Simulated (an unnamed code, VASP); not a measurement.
# BN in two plane-wave programs

Aim: how closely do two programs agree when they are given the same cell, functional and k mesh? The structure shown is the end of the unnamed-code relaxation below.

Main program and level: unnamed code; plane waves, with VASP 6.6.1 beside it; r2SCAN.

## (1) The starting structure

The structure is orthorhombic, space group Fmm2 (No. 42). Conventional cell: a = 2.501 Å, b = 6.958 Å, c = 4.328 Å, α = 90.00°, β = 90.00°, γ = 90.00°. B has 3 N at 1.44 Å nearest. Nearest to N lie 3 B at 1.44 Å. Farther neighbours and most contacts between anions are not listed.

Coordinates:

```
B N
1.0
     0.00000    3.47880    2.16378
     1.25043    0.00000    2.16378
     1.25043    3.47880    0.00000
B N
1 1
Direct
  0.00008 0.00008 0.99992
  0.66662 0.66662 0.33338
```

## (2) the unnamed code: relaxation, r2SCAN

The unnamed code runs on its PAW soft_1 files.

This run makes the geometry at which the two programs are then compared.

Contents of input.yaml:

```yaml
crystal:
  lattice:
    - [0.0, 3.4787987976, 2.1637828156]
    - [1.2504309088, 0.0, 2.1637828156]
    - [1.2504309088, 3.4787987976, 0.0]
  atoms:
    - { symbol: B, position: [7.59567e-05, 7.59567e-05, 0.9999240433] }
    - { symbol: "N", position: [0.6666240433, 0.6666240433, 0.3333759567] }
kpoints:
  mp_grid: { grid: [8, 8, 8] }
hamiltonian:
  xc: r2scan
  pseudopotentials: { kind: paw, paw: { folder: soft_1 } }
scf:
  occupations: { method: gaussian, width: 0.02 }
output:
  forces: true
  stress: true
  eigenvalues: true
basis:
  ecutwfc: 600.0
relax:
  adjacent_minimum: "off"
  f_tol: 0.001
  max_steps: 60
  cell: { stress_tol: 0.02, fix: [volume] }
```

Launch:

```bash
$ dft run input.yaml --threads 4 --pin off --max-ram 9216MiB --backend cpu --events-out ev --progress --plain --runs-dir out
```

Numbers of over 12 decimals in the logs are rounded to 6 here.

The program printed:

```text
Engine: dft, aarch64-unknown-linux-gnu
Pseudopotentials: kind: paw
Pseudopotential: B, paw, valence charge 3, recommended cutoff 500 eV (meta_gga), soft_1/B.paw
Pseudopotential: N, paw, valence charge 5, recommended cutoff 500 eV (meta_gga), soft_1/N.paw
Functional definition: r2SCAN
  parameter k0 = 0.174
  parameter k1 = 0.065
  parameter a1 = 4.9479
  exchange = r2scan_x(k0 = k0, k1 = k1, a1 = a1)
  correlation = r2scan_c
Crystal: 2 atoms, lattice volume = 18.825 Å³
Basis set: ecut = 600 eV, 609 PW (Γ), exchange–correlation on 144×80×120 points (64 copies of the dense FFT grid, shifted against one another)
Bands: 8, of which v1, the nominal top of the filled ones, is band 4 counted from 1 (3 counted from 0)
Symmetry: 4 space group operations
Space group: Fmm2 (ITA 42), of the structure as read, at distance tolerance 2.7e-5 Å
k-points: 95 of 512 (time reversal used)
Non-local potential: B, projectors of the file, l = 0: 2, l = 1: 2, l = 2: 1
Non-local potential: N, projectors of the file, l = 0: 2, l = 1: 2, l = 2: 1
PAW form: soft (Blöchl's): semilocal exchange-correlation on the pseudo side does not see the compensation charge
PAW frozen core: B, regenerated for the run's functional (the file was generated under x = pbe(κ = 0.804, μ = 0.219515), c = pbe(β = 0.066725))
PAW frozen core: N, regenerated for the run's functional (the file was generated under x = pbe(κ = 0.804, μ = 0.219515), c = pbe(β = 0.066725))
PAW one-centre angular grid: B, 302 points (default); XC on 223 of its mesh's 2233 points in the sphere
PAW one-centre angular grid: N, 302 points (default); XC on 160 Gauss nodes
Initial density: superposition of atomic densities (chi_scale 0.1, normalization cell, long waves kept (reshape's long-wave potential 0.01 eV rms))
Initial wavefunctions: pseudopotential atomic-orbital guess
Functional: x = r2scan, c = r2scan; τ floored in thin density (d = 2e-4 eV/Å³)
SCF iter   1: F=—  HF=-545.138988 eV  |F-HF|=—  |Δ(HF+E_count)|=         —  Δρ=1.40e-1  dr2=3.68e0  dr2_τ=6.51e-1  ethr=3.10e-3  ⟨swp⟩=4.8  Hψ=5348  notcnv=0
preconditioner: auto → none  [insulator: Δε(μ)=5.791 eV  Ē_g=20.889 eV  σ=0.020 eV  W_gap=1.00  n_scr=2 (ndim 8)  ℏωp=24.2 eV  f_vac=0.000  D(μ)=0.00/eV (n_scr^D=0)  ε∞_Penn≈2.3]
SCF iter   2: F=—  HF=-544.152082 eV  |F-HF|=—  |Δ(HF+E_count)|=   9.87e-1  Δρ=6.21e-2  dr2=3.47e-1  dr2_τ=1.23e-1  ethr=3.10e-3  ⟨swp⟩=3.0  Hψ=2557  notcnv=0
SCF iter   3: F=—  HF=-544.122796 eV  |F-HF|=—  |Δ(HF+E_count)|=   2.93e-2  Δρ=2.35e-2  dr2=5.26e-2  dr2_τ=4.93e-3  ethr=3.10e-3  ⟨swp⟩=2.1  Hψ=1587  notcnv=0
SCF iter   4: F=—  HF=-544.128403 eV  |F-HF|=—  |Δ(HF+E_count)|=   5.61e-3  Δρ=8.90e-3  dr2=7.64e-3  dr2_τ=4.57e-4  ethr=6.57e-4  ⟨swp⟩=2.3  Hψ=1468  notcnv=0
SCF iter   5: F=—  HF=-544.129636 eV  |F-HF|=—  |Δ(HF+E_count)|=   1.23e-3  Δρ=1.59e-3  dr2=2.35e-4  dr2_τ=1.01e-5  ethr=9.55e-5  ⟨swp⟩=3.4  Hψ=1606  notcnv=0
SCF iter   6: F=—  HF=-544.129727 eV  |F-HF|=—  |Δ(HF+E_count)|=   9.16e-5  Δρ=1.86e-4  dr2=3.93e-6  dr2_τ=1.61e-7  ethr=2.93e-6  ⟨swp⟩=2.5  Hψ=1265  notcnv=0
SCF iter   7: F=—  HF=-544.129729 eV  |F-HF|=—  |Δ(HF+E_count)|=   1.39e-6  Δρ=7.62e-6  dr2=5.37e-9  dr2_τ=4.35e-10  ethr=1.25e-9  ⟨swp⟩=4.6  Hψ=4811  notcnv=0
SCF iter   8: F=-544.129729 eV  HF=-544.129729 eV  |F-HF|=1.28e-11  |Δ(HF+E_count)|=   9.28e-9  Δρ=7.08e-7  dr2=5.60e-11  dr2_τ=3.80e-12  ethr=6.71e-11  ⟨swp⟩=2.0  Hψ=2455  notcnv=0
SCF 1 converged in 8 iterations: F = -544.129729 eV  dr2 = 5.60e-11
  greatest PAW one-centre occupation: 0.810 electrons in one spin orbital (limit 2), on the N atom at site 1 (counted from 0), in its partial waves of l = 0
relax step   1: F+E_penalty+E_count = -544.12972868 eV  Δ(F+E_penalty+E_count) = +0.000e0 eV  max|allowed force component| = 4.098e-5 eV/Å  Δτ_max = 0.0000 Å  P = -0.005 GPa  Ω = 18.825 Å³  fix = [volume]  reactions: volume -0.005 GPa  (8 SCF iters, dr2 threshold 1.00e-7 eV, accepted)
Initial density: handed on by an earlier stage of this run
Initial wavefunctions: pseudopotential atomic-orbital guess (no wavefunctions were taken with the density)
iter 1 solved again at ethr=7.61e-8 eV; its pass at ethr=3.10e-3 eV (dr2=6.09e-6 eV) is discarded
SCF iter   1: F=—  HF=-544.129728 eV  |F-HF|=—  |Δ(HF+E_count)|=         —  Δρ=6.43e-7  dr2=4.56e-11  dr2_τ=3.20e-12  ethr=7.61e-8  ⟨swp⟩=3.3  Hψ=7758  notcnv=0
eigensolver tolerance schedule: the retry pair's looser diagonalisation over-reported the residual by 133522.91 of it (diagonalisation noise at an unbounded share of the residual, at the tolerance the schedule requests for it); recorded, not acted on — ethr = c·dr2/N_el stays at c = 1.0e-1
preconditioner: auto → none  [insulator: Δε(μ)=4.277 eV  Ē_g=19.619 eV  σ=0.020 eV  W_gap=1.00  n_scr=2 (ndim 8)  ℏωp=24.2 eV  f_vac=0.032  D(μ)=0.00/eV (n_scr^D=0)  ε∞_Penn≈2.5]
SCF iter   2: F=—  HF=-544.129729 eV  |F-HF|=—  |Δ(HF+E_count)|=   2.58e-7  Δρ=4.53e-7  dr2=1.97e-11  dr2_τ=2.53e-12  ethr=1.00e-12  ⟨swp⟩=3.1  Hψ=1355  notcnv=0
SCF iter   3: F=—  HF=-544.129729 eV  |F-HF|=—  |Δ(HF+E_count)|=  6.59e-12  Δρ=1.69e-7  dr2=3.85e-12  dr2_τ=4.58e-13  ethr=1.00e-12  ⟨swp⟩=1.1  Hψ=766  notcnv=0
SCF iter   4: F=-544.129729 eV  HF=-544.129729 eV  |F-HF|=6.82e-13  |Δ(HF+E_count)|=  2.27e-12  Δρ=5.64e-8  dr2=5.42e-13  dr2_τ=1.17e-13  ethr=1.00e-12  ⟨swp⟩=5.1  Hψ=2627  notcnv=0
SCF 2 converged in 4 iterations: F = -544.129729 eV  dr2 = 5.42e-13
relax step   2: F+E_penalty+E_count = -544.12972868 eV  Δ(F+E_penalty+E_count) = -9.209e-12 eV  max|allowed force component| = 3.928e-5 eV/Å  Δτ_max = 0.0000 Å  P = -0.005 GPa  Ω = 18.825 Å³  fix = [volume]  reactions: volume -0.005 GPa  stress off target by 4.24e-4 GPa on what of the cell is left free  SCF on the basis re-selected at this cell (its energy is not comparable with the rows above)  (4 SCF iters)
basis re-selected at this cell: Δ(F+E_penalty+E_count) = -9.209e-12 eV, ΔP = +0.000 GPa vs the last step (what re-selecting the basis moved, of the pressure what is left beyond the Pulay correction that the steps carried, after the strain that the cell walked since its last selection, with what the two solves' SCF thresholds leave and, on support functions, any second-order correction that the steps lacked; it is no  [...]
SCF converged after 4 iterations
Free energy (F): -544.129729 eV
Harris-Foulkes:  -544.129729 eV  (|F-HF|=6.82e-13)
Internal energy: -544.129729 eV  (E = F + TS)
E sigma→0 (E₀):  -544.129729 eV
Fermi energy:    6.300144 eV
--- Per-component energies (eV) ---
  E_band       = -27.706642
  E_kinetic    = 181.742548
  E_local      = -354.165973  (includes V_loc(G=0)·N_el)
  E_nonlocal   = 42.492209
  E_hartree    = 122.379991
  E_xc         = -90.651684
  E_vxc        = -125.069138  (∫ρ·V_xc dr)
  E_paw        = -210.199987  (= ΣΔE_a)
  E_vpaw       = -24.621769  (= ΣTr[D̂ρ^β])
  E_aug_tail   = 0.000023  (compensation charges beyond the density's cutoff)
  E_vtau       = 7.155474  (kinetic-family band-sum trace: ∫τ·v_τ [+ j·A + Jᵃ·Aᵃ] dr)
  E_ewald      = -235.678849
  E_core_change = -0.048007  (= ΣΔE_core)
  E_smearing   = -0.000000  (= −TS)
  E_closure    = 0.000000  (closes the sum)
  Σ components = -544.129729   (vs F -544.129729, Δ=0.00e0)
--- Forces (eV/Å), atoms counted from 1 ---
  atom   1  B      0.00000000     0.00000000    -0.00004080
  atom   2  N      0.00000000     0.00000000     0.00003777
  max |Σ_I F_I| component: 3.03e-6 eV/Å
--- Stress (GPa, compression-positive) ---
       -0.005148       0.000000       0.000000
        0.000000      -0.005766       0.000000
        0.000000       0.000000      -0.005111
  P = ⅓ Tr σ = -0.0053 GPa (-0.053 kbar)
--- Band table (eV; the first three rows and the last of 95) ---
  k-point 0: bands = ["-14.7694", "-0.4835", "2.6858", "2.6877", "9.3307", "16.4718", "16.5446", "18.3455"]
  k-point 1: bands = ["-14.4463", "-0.1666", "1.4284", "2.1191", "10.0370", "16.3601", "17.1769", "17.8528"]
  k-point 2: bands = ["-13.5274", "-1.2764", "0.7810", "0.9969", "11.6761", "14.4918", "16.1134", "21.2266"]
  k-point 94: bands = ["-11.5263", "-5.3290", "-0.2375", "3.6189", "10.6087", "14.1958", "16.9408", "18.5685"]
--- Relaxed structure (1 steps of the walk, 1 accepted, 1 SCFs on fresh bases) ---
  F+E_penalty+E_count = -544.12972868 eV   max|allowed force component| = 3.928e-5 eV/Å   (the final SCF, on the basis selected at the relaxed cell)
  cell:  # Å, volume = 18.8249 Å³
    - [0.0, 3.4787987976, 2.1637828156]
    - [1.2504309088, 0.0, 2.1637828156]
    - [1.2504309088, 3.4787987976, 0.0]
  atoms:
    - { symbol: B, position: [7.59567e-5, 7.59567e-5, 0.9999240433] }
    - { symbol: N, position: [0.6666240433, 0.6666240433, 0.3333759567] }
```

Elapsed: 4.7 s, on 4 threads of Arm Neoverse V1, shared host; peak memory 0.41 GiB.

## (3) VASP: single point, r2SCAN

The same cell, functional, mesh and smearing now go to VASP, with its own data sets.

Lines of VASP's logs that name or quote its potential files are left out.

Contents of INCAR:

```
SYSTEM = BN
PREC = Accurate
ENCUT = 660
EDIFF = 1E-06
NELM = 120
ISMEAR = 0
SIGMA = 0.02
LREAL = .FALSE.
ALGO = Normal
METAGGA = R2SCAN
LASPH = .TRUE.
NBANDS = 10
LORBIT = 11
LWAVE = .FALSE.
LCHARG = .FALSE.
ISIF = 2
GGA_COMPAT = .FALSE.
EFERMI = MIDGAP
LMIXTAU = .TRUE.
KPAR = 2
```

Contents of POSCAR:

```
BN
1.0
    0.0000000000      3.4787987976      2.1637828156
    1.2504309088      0.0000000000      2.1637828156
    1.2504309088      3.4787987976      0.0000000000
B N
1 1
Direct
    0.0000759567      0.0000759567      0.9999240433
    0.6666240433      0.6666240433      0.3333759567
```

Contents of KPOINTS:

```
Automatic mesh
0
Gamma
8 8 8
0 0 0
```

The projector-augmented-wave data sets are B and N (PBE family, release 64).

Launch:

```bash
$ mpirun -np 2 vasp_std
```

The program printed:

```text
[banner, memory and clock lines left out]
running    2 mpi-ranks, on    1 nodes
 distrk:  each k-point on    1 cores,    2 groups
 distr:  one band on    1 cores,    1 groups

 POSCAR found type information on POSCAR B N
 POSCAR found :  2 types and       2 ions
|                                                                             |
|               ----> ADVICE to this user running VASP <----                  |
|                                                                             |
|     You enforced a specific xc type in the INCAR file but a different       |
|     [... a line on the potential file left out ...]
|     I HOPE YOU KNOW WHAT YOU ARE DOING!                                     |
|                                                                             |

 LDA part: xc-table for (None), standard interpolation
 POSCAR, INCAR and KPOINTS ok, starting setup
 FFT: planning ... GRIDC
 FFT: planning ... GRID_SOFT
 FFT: planning ... GRID
 WAVECAR not read
 entering main loop
       N       E                     dE             d eps       ncg     rms          rms(c)
DAV:   1     0.189911982671E+02    0.18991E+02   -0.53928E+03  1900   0.926E+02
DAV:   2    -0.221792865750E+02   -0.41170E+02   -0.39106E+02  2264   0.209E+02
DAV:   3    -0.233771758750E+02   -0.11979E+01   -0.11953E+01  2402   0.343E+01
DAV:   4    -0.233813885197E+02   -0.42126E-02   -0.42124E-02  2290   0.200E+00
DAV:   5    -0.233814018648E+02   -0.13345E-04   -0.13345E-04  2284   0.105E-01    0.779E+00
DAV:   6    -0.192749301014E+02    0.41065E+01   -0.35999E+00  2376   0.129E+01    0.418E+00
DAV:   7    -0.193393150115E+02   -0.64385E-01   -0.73797E-01  2294   0.676E+00    0.196E+00
DAV:   8    -0.198541663483E+02   -0.51485E+00   -0.35020E-01  2008   0.561E+00    0.138E+00
DAV:   9    -0.192819779620E+02    0.57219E+00   -0.19263E-01  1908   0.497E+00    0.386E-01
DAV:  10    -0.192903712744E+02   -0.83933E-02   -0.43640E-02  1918   0.179E+00    0.198E-01
DAV:  11    -0.192775591156E+02    0.12812E-01   -0.13466E-02  1910   0.120E+00    0.715E-02
DAV:  12    -0.192959258107E+02   -0.18367E-01   -0.81094E-03  1912   0.893E-01    0.675E-02
DAV:  13    -0.192976295206E+02   -0.17037E-02   -0.69607E-04  2084   0.262E-01    0.284E-02
DAV:  14    -0.192976765622E+02   -0.47042E-04   -0.67209E-05  2148   0.820E-02    0.980E-03
DAV:  15    -0.192976973887E+02   -0.20827E-04   -0.11788E-05  1980   0.372E-02    0.641E-03
DAV:  16    -0.192976915770E+02    0.58117E-05   -0.17525E-05  1970   0.337E-02    0.217E-03
DAV:  17    -0.192976963438E+02   -0.47668E-05   -0.13665E-06  1980   0.136E-02    0.187E-03
DAV:  18    -0.192976961562E+02    0.18765E-06   -0.76086E-08  1178   0.278E-03
   1 F= -.19297696E+02 E0= -.19297696E+02  d E =0.000000E+00
```

Parts of OUTCAR (step 3):

```text
ion  position               nearest neighbor table
   1  0.000  0.000  1.000-   2 1.44   2 1.44   2 1.44
   2  0.667  0.667  0.333-   1 1.44   1 1.44   1 1.44

  LATTYP: Found a face centered orthorhombic cell.
 ALAT       =     2.5008618176
 B/A-ratio  =     1.7304297266
 C/A-ratio  =     2.7820799799

 Subroutine GETGRP returns: Found  4 space group operations
 (whereof  4 operations were pure point group operations)

The static configuration has the point symmetry C_2v.

 Found     95 irreducible k-points:

   k-points           NKPTS =     95   k-points in BZ     NKDIM =     95   number of bands    NBANDS=     10

   dimension x,y,z NGX =    36 NGY =   24 NGZ =   32
   dimension x,y,z NGXF=    72 NGYF=   48 NGZF=   64

   ENCUT  =  660.0 eV  48.51 Ry    6.96 a.u.   8.58  5.23  7.74*2*pi/ulx,y,z

   NELECT =       8.0000    total number of electrons

 k-points in reciprocal lattice and weights: Automatic mesh
   0.00000000  0.00000000  0.00000000       0.002
   0.12500000  0.00000000  0.00000000       0.016
   0.25000000  0.00000000  0.00000000       0.016
   0.37500000  0.00000000  0.00000000       0.016
   0.50000000  0.00000000  0.00000000       0.008
   0.12500000  0.12500000  0.00000000       0.004
   0.25000000  0.12500000  0.00000000       0.016
   0.37500000  0.12500000  0.00000000       0.016
   0.50000000  0.12500000  0.00000000       0.016
[...]
-0.12500000  0.37500000  0.50000000       0.004
   0.00000000  0.50000000  0.50000000       0.002

 average (electrostatic) potential at core
       1 -30.8688       2 -68.1995

 E-fermi :   3.9665

 k-point     1 :       0.0000    0.0000    0.0000
  band No.  band energies     occupation
      1     -17.1214      2.00000
      2      -2.8172      2.00000
      3       0.3294      2.00000
      4       0.3315      2.00000
      5       6.9813      0.00000
      6      14.0515      0.00000
      7      14.1236      0.00000
      8      16.0649      0.00000
      9      17.1947      0.00000
    ...

 k-point     2 :       0.1250    0.0000    0.0000
  band No.  band energies     occupation
      1     -16.7980      2.00000
      2      -2.5012      2.00000
      3      -0.9261      2.00000
      4      -0.2392      2.00000
      5       7.6857      0.00000
      6      13.9565      0.00000
      7      14.8926      0.00000
      8      15.4371      0.00000
      9      18.2002      0.00000
    ...

 k-point     3 :       0.2500    0.0000    0.0000
  band No.  band energies     occupation
      1     -15.8781      2.00000
      2      -3.6299      2.00000
      3      -1.5561      2.00000
      4      -1.3634      2.00000
      5       9.3260      0.00000
      6      12.1977      0.00000
      7      13.7381      0.00000
      8      18.8184      0.00000
      9      20.2620      0.00000
    ...

  Total        0.1244531     -0.0204095      0.1235006      0.0000000      0.0000000      0.0000000
  in kB       10.5921368     -1.7370418     10.5110732      0.0000000      0.0000000      0.0000000
  external PRESSURE =       6.4553894 kB  Pullay stress =       0.0000000 kB

  energy-cutoff  :      660.00
  volume of cell :       18.82
      direct lattice vectors                 reciprocal lattice vectors
     0.000000000  3.478798798  2.163782816    -0.399862157  0.143727772  0.231076796
     1.250430909  0.000000000  2.163782816     0.399862157 -0.143727772  0.231076796
     1.250430909  3.478798798  0.000000000     0.399862157  0.143727772 -0.231076796

 POSITION                                       TOTAL-FORCE (eV/Angst)
 -----------------------------------------------------------------------------------
      1.25043      3.47880      0.00033         0.000000      0.000000      0.000428
      1.25043      3.47880      2.88486         0.000000      0.000000     -0.000428
 -----------------------------------------------------------------------------------
    total drift:                               -0.000002      0.000019     -0.000036

  FREE ENERGIE OF THE ION-ELECTRON SYSTEM (eV)
  ---------------------------------------------------
  free  energy   TOTEN  =       -19.2976961562 eV

  energy  without entropy=      -19.2976961562  energy(sigma->0) =      -19.29769616

 total charge
# of ion       s       p       d       tot
------------------------------------------
    1        0.747   1.410   0.000   2.156
    2        1.235   2.820   0.000   4.056
--------------------------------------------------
tot          1.982   4.230   0.000   6.212

[... 3 further parts left out ...]
```

The run ends at a pressure of 0.65 GPa, with forces up to 4.3e-4 eV/Å.

## (4) Side by side

Known differences besides the potentials themselves: VASP keeps PBE cores, the unnamed code makes them for the functional; the cutoff is 600 eV in the unnamed code and 660 eV in VASP; the unnamed code's pressure holds a Pulay correction, VASP's none. Total energies have different zeros and are not compared.

The two programs side by side:

| quantity | unnamed code | VASP | difference |
| --- | --- | --- | --- |
| pressure (GPa) | -0.01 | 0.65 | -0.65 |
| gap on the k mesh (eV) | 4.277 | 4.305 | -0.028 |

A gap on the mesh is an upper bound, since the band edges may lie between its points.

## (5) Results

| Quantity | Value |
| --- | --- |
| difference in gap on the k mesh (single point, r2SCAN) | -0.028 eV |
| difference in pressure (single point, r2SCAN) | -0.65 GPa |

The difference in pressure is -0.65 GPa (single point, r2SCAN), within the 1 GPa picked in this series as the mark of a large difference. 1 further pair of this series is not shown here. Such differences can come from data sets, numerical settings and the points named under the comparisons, not from the functional's error against experiment.

[Lines on the potential files, build, host, timing and source positions are cut from VASP's logs without a mark.]

[Logs are printed without paths, hosts, clocks, repeated set-up lines and the standing remarks that a program may print on its own settings, such as how far it seeks lower states.]

[Hosts, paths, dates, database ids (printed as entryN), source tags and the programs' standing remarks are cut or masked in the printed files.]

[VASP runs that did not converge can be left out without a line of their own.]
